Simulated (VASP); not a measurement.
# AgAu2 (C2/m) in VASP: single point with r2SCAN

Aim: the single point of AgAu2 with r2SCAN.

Everything below comes from runs of VASP 6.6.1. Logs are shortened: lines on timing, memory, paths and dates and some standing lists are left out, and cuts for length are marked.

**1. The cell of the first run**

It takes space group C2/m (No. 12, monoclinic). The conventional cell has a = 5.045 Å, b = 8.721 Å, c = 2.904 Å, α = 90.00°, β = 125.03°, γ = 90.00°. Au (site symmetry 2) has 7 Au at 2.89 to 2.92 Å and 5 Ag at 2.91 Å within 3.8 Å. Ag (site symmetry 2/m) has 2 Ag at 2.90 Å and 10 Au at 2.91 Å within 3.8 Å.

**2. Single point, r2SCAN**

Input file POSCAR:

```
AgAu2
1.0
   -4.1283750204     -2.0506704963     -2.0506704963
   -2.0641875102     -4.1085078895      2.0578373933
   -4.1344454406      2.0567409165      2.0567409165
Au Ag
4 2
Direct
    0.6673618501      0.6652762998      0.0000000000
   -0.0006951835      0.0013903669      0.0000000000
    0.4993048165      1.0013903669      0.5000000000
    0.1673618501      0.6652762998      0.5000000000
    0.3333333333      0.3333333333      0.0000000000
    0.8333333333      0.3333333333      0.5000000000
```

Input file INCAR.step1:

```
SYSTEM = AgAu2
ALGO = Normal
EDIFF = 1E-4
ENCUT = 520
GGA = PE
ISMEAR = 0
LASPH = .True.
LCHARG = .False.
LREAL = .False.
LWAVE = .True.
NBANDS = 42
NELM = 60
PREC = Accurate
SIGMA = 0.1
```

Input file INCAR.step2:

```
SYSTEM = AgAu2
ALGO = Normal
EDIFF = 1E-6
ENCUT = 520
ISIF = 2
ISMEAR = 0
ISTART = 1
LASPH = .True.
LCHARG = .True.
LELF = .True.
LMIXTAU = .True.
LREAL = .False.
LVHAR = .True.
LWAVE = .False.
METAGGA = R2SCAN
NBANDS = 42
NELM = 60
PREC = Accurate
SIGMA = 0.1
```

Input file KPOINTS:

```
k-points
0
Gamma
  8 8 8
  0 0 0
```

Potentials or basis: VASP PAW PBE potentials, release 64 (Au, Ag).

Run with:

```
$ cat potpaw_PBE.64/Au/POTCAR potpaw_PBE.64/Ag/POTCAR > POTCAR
$ cp INCAR.step1 INCAR
$ mpirun -np 1 vasp_std > vasp.out
$ cp INCAR.step2 INCAR
$ mpirun -np 1 vasp_std > vasp.out
```

OUTCAR:

```text
SYSTEM = AgAu2
   EDIFF = 1E-6
   ENCUT = 520
   ISIF = 2
   ISMEAR = 0
   ISTART = 1
   LASPH = .True.
   LREAL = .False.
   METAGGA = R2SCAN
   NELM = 60
   PREC = Accurate

 ion  position               nearest neighbor table
   1  0.667  0.665  0.000-   2 2.89   4 2.90   4 2.90   5 2.91   5 2.91   6 2.91   6 2.91   5 2.91
                             2 2.92   2 2.92   3 2.92   3 2.92
   2  0.999  0.001  0.000-   1 2.89   3 2.90   3 2.90   5 2.91   5 2.91   6 2.91   6 2.91   5 2.91
                             1 2.92   1 2.92   4 2.92   4 2.92
   3  0.499  0.001  0.500-   4 2.89   2 2.90   2 2.90   6 2.91   6 2.91   5 2.91   5 2.91   6 2.91
                             4 2.92   4 2.92   1 2.92   1 2.92
   4  0.167  0.665  0.500-   3 2.89   1 2.90   1 2.90   6 2.91   6 2.91   5 2.91   5 2.91   6 2.91
                             3 2.92   3 2.92   2 2.92   2 2.92
   5  0.333  0.333  0.000-   6 2.90   6 2.90   2 2.91   1 2.91   2 2.91   1 2.91   3 2.91   3 2.91
                             4 2.91   4 2.91   1 2.91   2 2.91
   6  0.833  0.333  0.500-   5 2.90   5 2.90   3 2.91   4 2.91   3 2.91   4 2.91   2 2.91   2 2.91
                             1 2.91   1 2.91   4 2.91   3 2.91
[... 9 lines left out ...]
 A1 = (   2.0641875102,  -2.0578373932,   4.1085078896)
 A2 = (   2.0641875102,   4.1085078895,  -2.0578373933)
 A3 = (  -4.1344454406,   2.0567409165,   2.0567409165)

Analysis of symmetry for initial positions (statically):
=====================================================================
 Subroutine PRICEL returns following result:

  LATTYP: Found a base centered monoclinic cell.
 ALAT       =     5.0451936809
 B/A-ratio  =     1.7284825283
 C/A-ratio  =     0.5756726565
 COS(beta)  =    -0.5739660926

  Lattice vectors:

 A1 = (   2.0641875102,   4.1085078895,  -2.0578373933)
 A2 = (   2.0641875102,  -2.0578373932,   4.1085078896)
 A3 = (   0.0030352101,  -2.0537057064,  -2.0537057064)

   2 primitive cells build up your supercell.

 Routine SETGRP: Setting up the symmetry group for a
 base centered monoclinic supercell.

 Subroutine GETGRP returns: Found  4 space group operations
 (whereof  2 operations were pure point group operations)
 out of a pool of  4 trial point group operations.

The static configuration has the point symmetry C_2 .
 The point group associated with its full space group is C_2h.

Analysis of symmetry for dynamics (positions and initial velocities):
=====================================================================
 Subroutine PRICEL returns following result:

  LATTYP: Found a base centered monoclinic cell.
[... 128 lines left out ...]
   NFREE  =      0    steps in history (QN), initial steepest desc. (CG)
   ISIF   =      2    stress and relaxation
   ISYM   =      2    0-nonsym 1-usesym 2-fastsym
   POTIM  = 0.5000    time-step for ionic-motion
   TEBEG  =    0.0;   TEEND  =   0.0 temperature during run
   PSTRESS=    0.0 pullay stress
   NELECT =      66.0000    total number of electrons
   NUPDOWN=      -1.0000    fix difference up-down
   EMIN   =  10.00;   EMAX   =-10.00  energy-range for DOS
   EFERMI =   0.00;   METHOD = LEGACY
   ISMEAR =     0;   SIGMA  =   0.10  broadening in eV -4-tet -1-fermi 0-gaus
   EFERMI_NEDOS =   21; number of points for ismear=-14 and -15
   IALGO  =     38    algorithm
   IMIX   =      4    mixing-type and parameters
     AMIX     =   0.40;   BMIX     =  1.00
     AMIX_MAG =   1.60;   BMIX_MAG =  1.00
  volume/ion in A,a.u.               =      17.44       117.69
  Fermi-wavevector in a.u.,A,eV,Ry     =   1.403971  2.653121 26.818919  1.971135
  Thomas-Fermi vector in A             =   2.526580
   LORBIT       =      0    0 simple, 1 ext, 2 COOP (PROOUT), +10 PAW based schemes
   METAGGA = R2SCAN    functional components
   LHFCALC =     F    Hartree Fock is set to
   AEXX    =    0.0000 exact exchange contribution
   IVDW    =     0    specifies the selected vdW correction
   LEPSILON=     F    determine dielectric tensor
   LRPA    =     F    only Hartree local field effects (RPA)
 non-spin polarized calculation
 Gauss-broadening in eV      SIGMA  =   0.10
  energy-cutoff  :      520.00
  volume of cell :      104.64
 maximum number of plane-waves:      2838
 NGX is ok and might be reduce to    40
   NGX = 19   NGY = 19   NGZ = 19

 number of electron      66.0000005 magnetization

 Free energy of the ion-electron system (eV)
  ---------------------------------------------------
  ext. energy  EPLUGINS =         0.00000000
  ---------------------------------------------------
  free energy    TOTEN  =      -245.47132027 eV

  energy without entropy =     -245.46632222  energy(sigma->0) =     -245.46882124

 E-fermi :   8.6389     XC(G=0): -13.2404

 val. band max:        8.6380143712   @ k =  -0.2500  -0.1250   0.2500
 cond. band min:       8.6596052164   @ k =   0.5000   0.0000   0.1250
 fundamental gap:      0.0215908452
 Fermi energy:         8.6389185419

 k-point     1 :       0.0000    0.0000    0.0000
  band No.  band energies     occupation
      1      -0.5743      2.00000
      2       1.5800      2.00000
      3       2.4053      2.00000
      4       2.6351      2.00000
      5       2.8603      2.00000
      6       2.9141      2.00000
[... 1069 lines left out ...]
     41      16.3926      0.00000
     42      17.7676      0.00000

 [... further k-points ...]

------------------------ aborting loop because EDIFF is reached ----------------------------------------

  FORCE on cell =-STRESS in cart. coord.  units (eV):
  Direction    XX          YY          ZZ          XY          YZ          ZX
  --------------------------------------------------------------------------------------
  -------------------------------------------------------------------------------------
  Total        0.1516505      0.1105285      0.1105285     -0.0094537      0.0089930     -0.0094538
  in kB        2.3219909      1.6923532      1.6923532     -0.1447501      0.1376961     -0.1447512
  external PRESSURE =       1.9022324 kB  Pullay stress =       0.0000000 kB

 VOLUME and BASIS-vectors are now :
 -----------------------------------------------------------------------------
  energy-cutoff  :      520.00
  volume of cell :      104.64
      direct lattice vectors                 reciprocal lattice vectors
    -4.128375020 -2.050670496 -2.050670496    -0.121203046 -0.040735428 -0.202906042
    -2.064187510 -4.108507890  2.057837393     0.000000000 -0.162170614  0.162170614
    -4.134445441  2.056740916  2.056740916    -0.120845318  0.121641871  0.121641871

 POSITION                                       TOTAL-FORCE (eV/Angst)
 -----------------------------------------------------------------------------------
     -4.12838     -4.10183      0.00049         0.000000     -0.003367      0.003367
     -4.12838     -2.05496     -2.04638        -0.000000      0.003367     -0.003367
     -4.13141     -0.00125      0.00732        -0.000000      0.003367     -0.003367
     -4.13141     -2.04813      2.05420         0.000000     -0.003367      0.003367
     -2.06419     -2.05306      0.00239        -0.000000     -0.000000     -0.000000
     -6.19560     -2.05002      0.00542        -0.000000     -0.000000     -0.000000
 -----------------------------------------------------------------------------------
    total drift:                               -0.000000      0.000049     -0.000049

  FREE ENERGIE OF THE ION-ELECTRON SYSTEM (eV)
  ---------------------------------------------------
  free  energy   TOTEN  =      -245.4713202693 eV

  energy  without entropy=     -245.4663222174  energy(sigma->0) =     -245.46882124
```

It took 14 min on 1 thread of Intel Xeon 6975P-C (Granite Rapids), shared host; peak memory 0.64 GiB.

Results:

```
Free energy            : -245.4713 eV
Pressure               : 0.2 GPa
Largest force          : 0.005 eV/Å
Band gap on the k mesh : zero (band 33 reaches 11.46 eV, above the bottom of band 34 at 7.09 eV)
```

Forces in eV/Å, atoms in the order of the input:
```
Au   0.000 -0.003  0.003
Au   0.000  0.003 -0.003
Au   0.000  0.003 -0.003
Au   0.000 -0.003  0.003
Ag   0.000  0.000  0.000
Ag   0.000  0.000  0.000
```

Caveat: the PAW data sets were made with another functional, which shifts forces and pressure a little; spin-orbit coupling is left out, which moves the levels of the heavy elements.
